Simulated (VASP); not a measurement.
# SbAs (R3m) in VASP: single point with r2SCAN

Aim: the single point of SbAs with r2SCAN.

All numbers are computed with VASP 6.6.1; they aren't measurements. Logs are shortened: lines on timing, memory, paths and dates and some standing lists are left out, and cuts for length are marked.

**1. The crystal as given**

Symmetry: R3m, No. 160, trigonal system. The conventional cell has a = 4.065 Å, b = 4.065 Å, c = 11.160 Å, α = 90.00°, β = 90.00°, γ = 120.00°. Sb (site symmetry 3m) is surrounded by 3 As at 2.72 Å. As (site symmetry 3m) has 3 Sb at 2.72 Å as nearest neighbours.

The cell is a database's computed one.

**2. Single point, r2SCAN**

Contents of POSCAR:

```
SbAs
1.0
    2.0324073958      1.1734109571      3.7198348541
   -2.0324073958      1.1734109571      3.7198348541
    0.0000000000     -2.3468219141      3.7198348542
Sb As
1 1
Direct
    0.2287110343      0.2287110343      0.2287110343
    0.7712869657      0.7712869657      0.7712869657
```

Contents of INCAR.step1:

```
SYSTEM = SbAs
PREC = Accurate ; ENCUT = 520
ISMEAR = 0 ; SIGMA = 0.1
LREAL = .False. ; LASPH = .True.
NELM = 80 ; NBANDS = 12
GGA = PE ; ALGO = Normal
EDIFF = 1E-4 ; LWAVE = .True.
LCHARG = .False.
```

Contents of INCAR.step2:

```
SYSTEM = SbAs
PREC = Accurate ; ENCUT = 520
EDIFF = 1E-6 ; ISMEAR = 0
SIGMA = 0.1 ; LREAL = .False.
LASPH = .True. ; NELM = 80
ALGO = Normal ; ISIF = 2
LWAVE = .False. ; LCHARG = .False.
METAGGA = R2SCAN ; LMIXTAU = .True.
NBANDS = 12 ; ISTART = 1
```

Contents of KPOINTS:

```
regular mesh
0
Gamma
  12 12 12
  0 0 0
```

Potentials or basis: VASP PAW PBE potentials, release 64 (Sb, As).

The run is started by

```sh
cat potpaw_PBE.64/Sb/POTCAR potpaw_PBE.64/As/POTCAR > POTCAR
cp INCAR.step1 INCAR
mpirun -np 1 vasp_std > vasp.out
cp INCAR.step2 INCAR
mpirun -np 1 vasp_std > vasp.out
```

OUTCAR:

```text
SYSTEM = SbAs
   PREC = Accurate
   ENCUT = 520
   EDIFF = 1E-6
   ISMEAR = 0
   LREAL = .False.
   LASPH = .True.
   NELM = 80
   ISIF = 2
   METAGGA = R2SCAN
   ISTART = 1

 ion  position               nearest neighbor table
   1  0.229  0.229  0.229-   2 2.72   2 2.72   2 2.72   2 3.31   2 3.31   2 3.31
   2  0.771  0.771  0.771-   1 2.72   1 2.72   1 2.72   1 3.31   1 3.31   1 3.31

  LATTYP: Found a trigonal (rhomboedric) cell.
 ALAT       =     4.3982660718
 COS(alpha) =     0.5729403575

  Lattice vectors:

 A1 = (   2.0324073958,   1.1734109571,   3.7198348541)
 A2 = (  -2.0324073958,   1.1734109571,   3.7198348541)
 A3 = (   0.0000000000,  -2.3468219141,   3.7198348542)

Analysis of symmetry for initial positions (statically):
=====================================================================
 Subroutine PRICEL returns:
 Original cell was already a primitive cell.

 Routine SETGRP: Setting up the symmetry group for a
 trigonal (rhombohedral) supercell.

 Subroutine GETGRP returns: Found  6 space group operations
 (whereof  6 operations were pure point group operations)
 out of a pool of 12 trial point group operations.

The static configuration has the point symmetry C_3v.

Analysis of symmetry for dynamics (positions and initial velocities):
=====================================================================
 Subroutine PRICEL returns:
 Original cell was already a primitive cell.

 Routine SETGRP: Setting up the symmetry group for a
 trigonal (rhombohedral) supercell.

 Subroutine GETGRP returns: Found  6 space group operations
 (whereof  6 operations were pure point group operations)
 out of a pool of 12 trial point group operations.

The dynamic configuration has the point symmetry C_3v.

 Subroutine INISYM returns: Found  6 space group operations
 (whereof  6 operations are pure point group operations),
 and found     1 'primitive' translations

----------------------------------------------------------------------------------------

                                     Primitive cell

  volume of cell :      53.2275

  direct lattice vectors                    reciprocal lattice vectors
     2.032407396  1.173410957  3.719834854     0.246013669  0.142036058  0.089609713
    -2.032407396  1.173410957  3.719834854    -0.246013669  0.142036058  0.089609713
     0.000000000 -2.346821914  3.719834854     0.000000000 -0.284072116  0.089609713

  length of vectors
     4.398266072  4.398266072  4.398266072     0.297870555  0.297870555  0.297870555

  position of ions in fractional coordinates (direct lattice)
     0.228711034  0.228711034  0.228711034
     0.771286966  0.771286966  0.771286966

  ion indices of the primitive-cell ions
   primitive index   ion index
                 1           1
                 2           2

----------------------------------------------------------------------------------------

 KPOINTS: regular mesh

Automatic generation of k-mesh.
 Grid dimensions read from file:
 generate k-points for:   12   12   12

 Generating k-lattice:

  Cartesian coordinates                     Fractional coordinates (reciprocal lattice)
     0.020501139  0.011836338  0.007467476     0.083333333  0.000000000  0.000000000
    -0.020501139  0.011836338  0.007467476     0.000000000  0.083333333  0.000000000
     0.000000000 -0.023672676  0.007467476    -0.000000000 -0.000000000  0.083333333

  Length of vectors
     0.024822546  0.024822546  0.024822546

  Shift w.r.t. Gamma in fractional coordinates (k-lattice)
     0.000000000  0.000000000  0.000000000

 Subroutine IBZKPT returns following result:
 ===========================================

 Found    189 irreducible k-points:

 Following reciprocal coordinates:
            Coordinates               Weight
  0.000000  0.000000  0.000000      1.000000
  0.083333  0.000000  0.000000      6.000000
  0.166667  0.000000  0.000000      6.000000
  0.250000  0.000000  0.000000      6.000000
  0.333333  0.000000  0.000000      6.000000
  0.416667  0.000000  0.000000      6.000000
[... 16 lines left out ...]
  0.500000  0.166667  0.000000     12.000000
 -0.416667  0.166667 -0.000000     12.000000
 [... further k-points ...]
   k-points           NKPTS =    189   k-points in BZ     NKDIM =    189   number of bands    NBANDS=     12
   number of dos      NEDOS =    301   number of ions     NIONS =      2
   total plane-waves  NPLWV =  46656
   dimension x,y,z NGX =    36 NGY =   36 NGZ =   36
   dimension x,y,z NGXF=    72 NGYF=   72 NGZF=   72
   ions per type =               1   1
   NGX,Y,Z   is equivalent  to a cutoff of  13.61, 13.61, 13.61 a.u.
   NGXF,Y,Z  is equivalent  to a cutoff of  27.21, 27.21, 27.21 a.u.
 SYSTEM =  SbAs
   PREC   = accura    normal or accurate (medium, high low for compatibility)
   ISTART =      1    job   : 0-new  1-cont  2-samecut
   ICHARG =      0    charge: 1-file 2-atom 10-const
   ISPIN  =      1    spin polarized calculation?
   LNONCOLLINEAR =      F non collinear calculations
   LSORBIT =      F    spin-orbit coupling
   LASPH  =      T    aspherical Exc in radial PAW
   ENCUT  =  520.0 eV  38.22 Ry    6.18 a.u.   8.18  8.18  8.18*2*pi/ulx,y,z
   NELM   =     80;   NELMIN=  2; NELMDL=  0     # of ELM steps
   EDIFF  = 0.1E-05   stopping-criterion for ELM
   LREAL  =      F    real-space projection
   EDIFFG = 0.1E-04   stopping-criterion for IOM
   NSW    =      0    number of steps for IOM
   IBRION =     -1    ionic relax: 0-MD 1-quasi-New 2-CG
   NFREE  =      0    steps in history (QN), initial steepest desc. (CG)
   ISIF   =      2    stress and relaxation
   ISYM   =      2    0-nonsym 1-usesym 2-fastsym
   POTIM  = 0.5000    time-step for ionic-motion
   TEBEG  =    0.0;   TEEND  =   0.0 temperature during run
   PSTRESS=    0.0 pullay stress
   NELECT =      10.0000    total number of electrons
   NUPDOWN=      -1.0000    fix difference up-down
   EMIN   =  10.00;   EMAX   =-10.00  energy-range for DOS
   EFERMI =   0.00;   METHOD = LEGACY
   ISMEAR =     0;   SIGMA  =   0.10  broadening in eV -4-tet -1-fermi 0-gaus
   EFERMI_NEDOS =   21; number of points for ismear=-14 and -15
   IALGO  =     38    algorithm
   IMIX   =      4    mixing-type and parameters
     AMIX     =   0.40;   BMIX     =  1.00
     AMIX_MAG =   1.60;   BMIX_MAG =  1.00
  volume/ion in A,a.u.               =      26.61       179.60
  Fermi-wavevector in a.u.,A,eV,Ry     =   0.937626  1.771856 11.961456  0.879142
  Thomas-Fermi vector in A             =   2.064756
   LORBIT       =      0    0 simple, 1 ext, 2 COOP (PROOUT), +10 PAW based schemes
   METAGGA = R2SCAN    functional components
   LHFCALC =     F    Hartree Fock is set to
   AEXX    =    0.0000 exact exchange contribution
   IVDW    =     0    specifies the selected vdW correction
   LEPSILON=     F    determine dielectric tensor
   LRPA    =     F    only Hartree local field effects (RPA)
 non-spin polarized calculation
 Gauss-broadening in eV      SIGMA  =   0.10
  energy-cutoff  :      520.00
  volume of cell :       53.23
 maximum number of plane-waves:      1452
 NGX is ok and might be reduce to    36
   NGX = 17   NGY = 17   NGZ = 17

 number of electron      10.0000000 magnetization

 Free energy of the ion-electron system (eV)
  ---------------------------------------------------
  ext. energy  EPLUGINS =         0.00000000
  ---------------------------------------------------
  free energy    TOTEN  =       -40.41116151 eV

  energy without entropy =      -40.41033750  energy(sigma->0) =      -40.41074951

 E-fermi :   6.1669     XC(G=0): -10.0233

 val. band max:        6.1345178329   @ k =   0.4167   0.3333   0.3333
 cond. band min:       6.1755622825   @ k =   0.4167   0.0833   0.0833
 fundamental gap:      0.0410444496
 Fermi energy:         6.1668612032

 k-point     1 :       0.0000    0.0000    0.0000
  band No.  band energies     occupation
      1      -8.1601      2.00000
      2       0.5092      2.00000
      3       3.6653      2.00000
      4       4.0575      2.00000
      5       4.0575      2.00000
      6       8.0136      0.00000
      7       9.0311      0.00000
      8       9.0311      0.00000
      9      12.5216      0.00000
     10      12.5216      0.00000
     11      12.8481      0.00000
     12      14.2929      0.00000

 k-point     2 :       0.0833    0.0000    0.0000
  band No.  band energies     occupation
      1      -8.0765      2.00000
      2       0.1867      2.00000
      3       3.7032      2.00000
      4       4.0110      2.00000
      5       4.0933      2.00000
      6       8.1040      0.00000
      7       8.8300      0.00000
      8       8.9165      0.00000
      9      12.0088      0.00000
     10      12.4544      0.00000
     11      12.4852      0.00000
     12      14.8309      0.00000

 k-point     3 :       0.1667    0.0000    0.0000
  band No.  band energies     occupation
      1      -7.8277      2.00000
      2      -0.6189      2.00000
      3       3.6399      2.00000
      4       3.8930      2.00000
      5       4.3415      2.00000
      6       7.9802      0.00000
      7       8.4569      0.00000
      8       8.5742      0.00000
      9      11.6042      0.00000
     10      12.2532      0.00000
     11      12.6708      0.00000
     12      16.0939      0.00000

 k-point     4 :       0.2500    0.0000    0.0000
  band No.  band energies     occupation
      1      -7.4216      2.00000
      2      -1.6508      2.00000
      3       3.5490      2.00000
      4       3.7498      2.00000
      5       4.6923      2.00000
      6       7.4370      0.00000
      7       7.9565      0.00000
      8       8.1105      0.00000
      9      11.9357      0.00000
     10      12.5656      0.00000
     11      13.3704      0.00000
     12      17.5996      0.00000

 k-point     5 :       0.3333    0.0000    0.0000
  band No.  band energies     occupation
      1      -6.8787      2.00000
      2      -2.7261      2.00000
      3       3.5169      2.00000
      4       3.6237      2.00000
      5       5.0466      2.00000
      6       6.8375      0.00000
      7       7.3545      0.00000
      8       7.6835      0.00000
      9      12.5777      0.00000
     10      13.6003      0.00000
     11      14.4510      0.00000
     12      17.7284      0.00000
[... 228 lines left out ...]
      1      -7.0529      2.00000
      2      -2.0486      2.00000
      3       2.4543      2.00000
      4       2.9155      2.00000
      5       4.5033      2.00000
      6       7.8473      0.00000
      7       8.7861      0.00000
      8       9.2295      0.00000
      9      10.9885      0.00000
     10      14.1964      0.00000
     11      14.9976      0.00000
     12      16.5895      0.00000

 k-point    22 :       0.4167    0.1667    0.0000
  band No.  band energies     occupation
      1      -6.5085      2.00000
      2      -2.9470      2.00000
      3       2.2509      2.00000
      4       2.8033      2.00000
      5       4.2764      2.00000
      6       7.9358      0.00000
      7       8.5200      0.00000
      8       9.0695      0.00000
      9      11.5631      0.00000
     10      14.8950      0.00000
     11      16.0999      0.00000
     12      16.7282      0.00000

 k-point    23 :       0.5000    0.1667    0.0000
  band No.  band energies     occupation
      1      -5.9388      2.00000
      2      -3.7518      2.00000
      3       2.0125      2.00000
      4       2.9566      2.00000
      5       4.2300      2.00000
      6       7.5888      0.00000
      7       8.0776      0.00000
      8       9.2406      0.00000
      9      12.7439      0.00000
     10      14.9924      0.00000
     11      15.8664      0.00000
     12      16.8957      0.00000

 k-point    24 :      -0.4167    0.1667   -0.0000
  band No.  band energies     occupation
      1      -5.7315      2.00000
      2      -4.0246      2.00000
      3       1.8675      2.00000
      4       3.2783      2.00000
      5       4.3432      2.00000
      6       7.1450      0.00000
      7       7.6779      0.00000
      8       9.4774      0.00000
      9      13.5356      0.00000
     10      14.4918      0.00000
     11      15.2687      0.00000
     12      17.1887      0.00000

 [... further k-points ...]

------------------------ aborting loop because EDIFF is reached ----------------------------------------

  FORCE on cell =-STRESS in cart. coord.  units (eV):
  Direction    XX          YY          ZZ          XY          YZ          ZX
  --------------------------------------------------------------------------------------
  -------------------------------------------------------------------------------------
  Total        0.0337187      0.0337187      0.0276801      0.0000000     -0.0000000      0.0000000
  in kB        1.0149520      1.0149520      0.8331869      0.0000000     -0.0000000      0.0000000
  external PRESSURE =       0.9543636 kB  Pullay stress =       0.0000000 kB

 VOLUME and BASIS-vectors are now :
 -----------------------------------------------------------------------------
  energy-cutoff  :      520.00
  volume of cell :       53.23
      direct lattice vectors                 reciprocal lattice vectors
     2.032407396  1.173410957  3.719834854     0.246013669  0.142036058  0.089609713
    -2.032407396  1.173410957  3.719834854    -0.246013669  0.142036058  0.089609713
     0.000000000 -2.346821914  3.719834854     0.000000000 -0.284072116  0.089609713

 POSITION                                       TOTAL-FORCE (eV/Angst)
 -----------------------------------------------------------------------------------
      0.00000      0.00000      2.55230         0.000000      0.000000      0.047264
      0.00000      0.00000      8.60718         0.000000     -0.000000     -0.047264
 -----------------------------------------------------------------------------------
    total drift:                               -0.000000     -0.000000      0.000550

  FREE ENERGIE OF THE ION-ELECTRON SYSTEM (eV)
  ---------------------------------------------------
  free  energy   TOTEN  =       -40.4111615115 eV

  energy  without entropy=      -40.4103375016  energy(sigma->0) =      -40.41074951
```

Wall time 6.2 min (1 thread of Intel Xeon Platinum 8259CL at 2.50GHz (Skylake/Cascade Lake), shared host); peak memory 0.31 GiB.

Results:

| Property | Result |
| --- | --- |
| Free energy | -40.4112 eV |
| Pressure | 0.1 GPa |
| Largest force | 0.047 eV/Å |
| Band gap on the k mesh | none (metal or under the smearing width) |

Forces in eV/Å, atoms in the order of the input:
```
Sb   0.000  0.000  0.047
As   0.000  0.000 -0.047
```

Levels at points of the mesh, in eV from the Fermi level:
```csv
k point,band 2,band 3,band 4,band 5,band 6,band 7,band 8,band 9
"(0.00, 0.00, 0.00)",-5.66,-2.50,-2.11,-2.11,1.85,2.86,2.86,6.35
"(0.50, 0.00, 0.00)",-10.34,-2.65,-2.62,-0.42,-0.28,0.57,1.13,8.29
"(0.50, 0.50, 0.00)",-9.01,-5.73,-4.09,-4.02,1.70,5.16,6.25,6.94
"(0.50, 0.50, 0.50)",-9.59,-1.77,-1.77,-0.56,0.64,0.64,1.60,7.65
```

Caveat: the PAW data sets were made with another functional, which shifts forces and pressure a little.
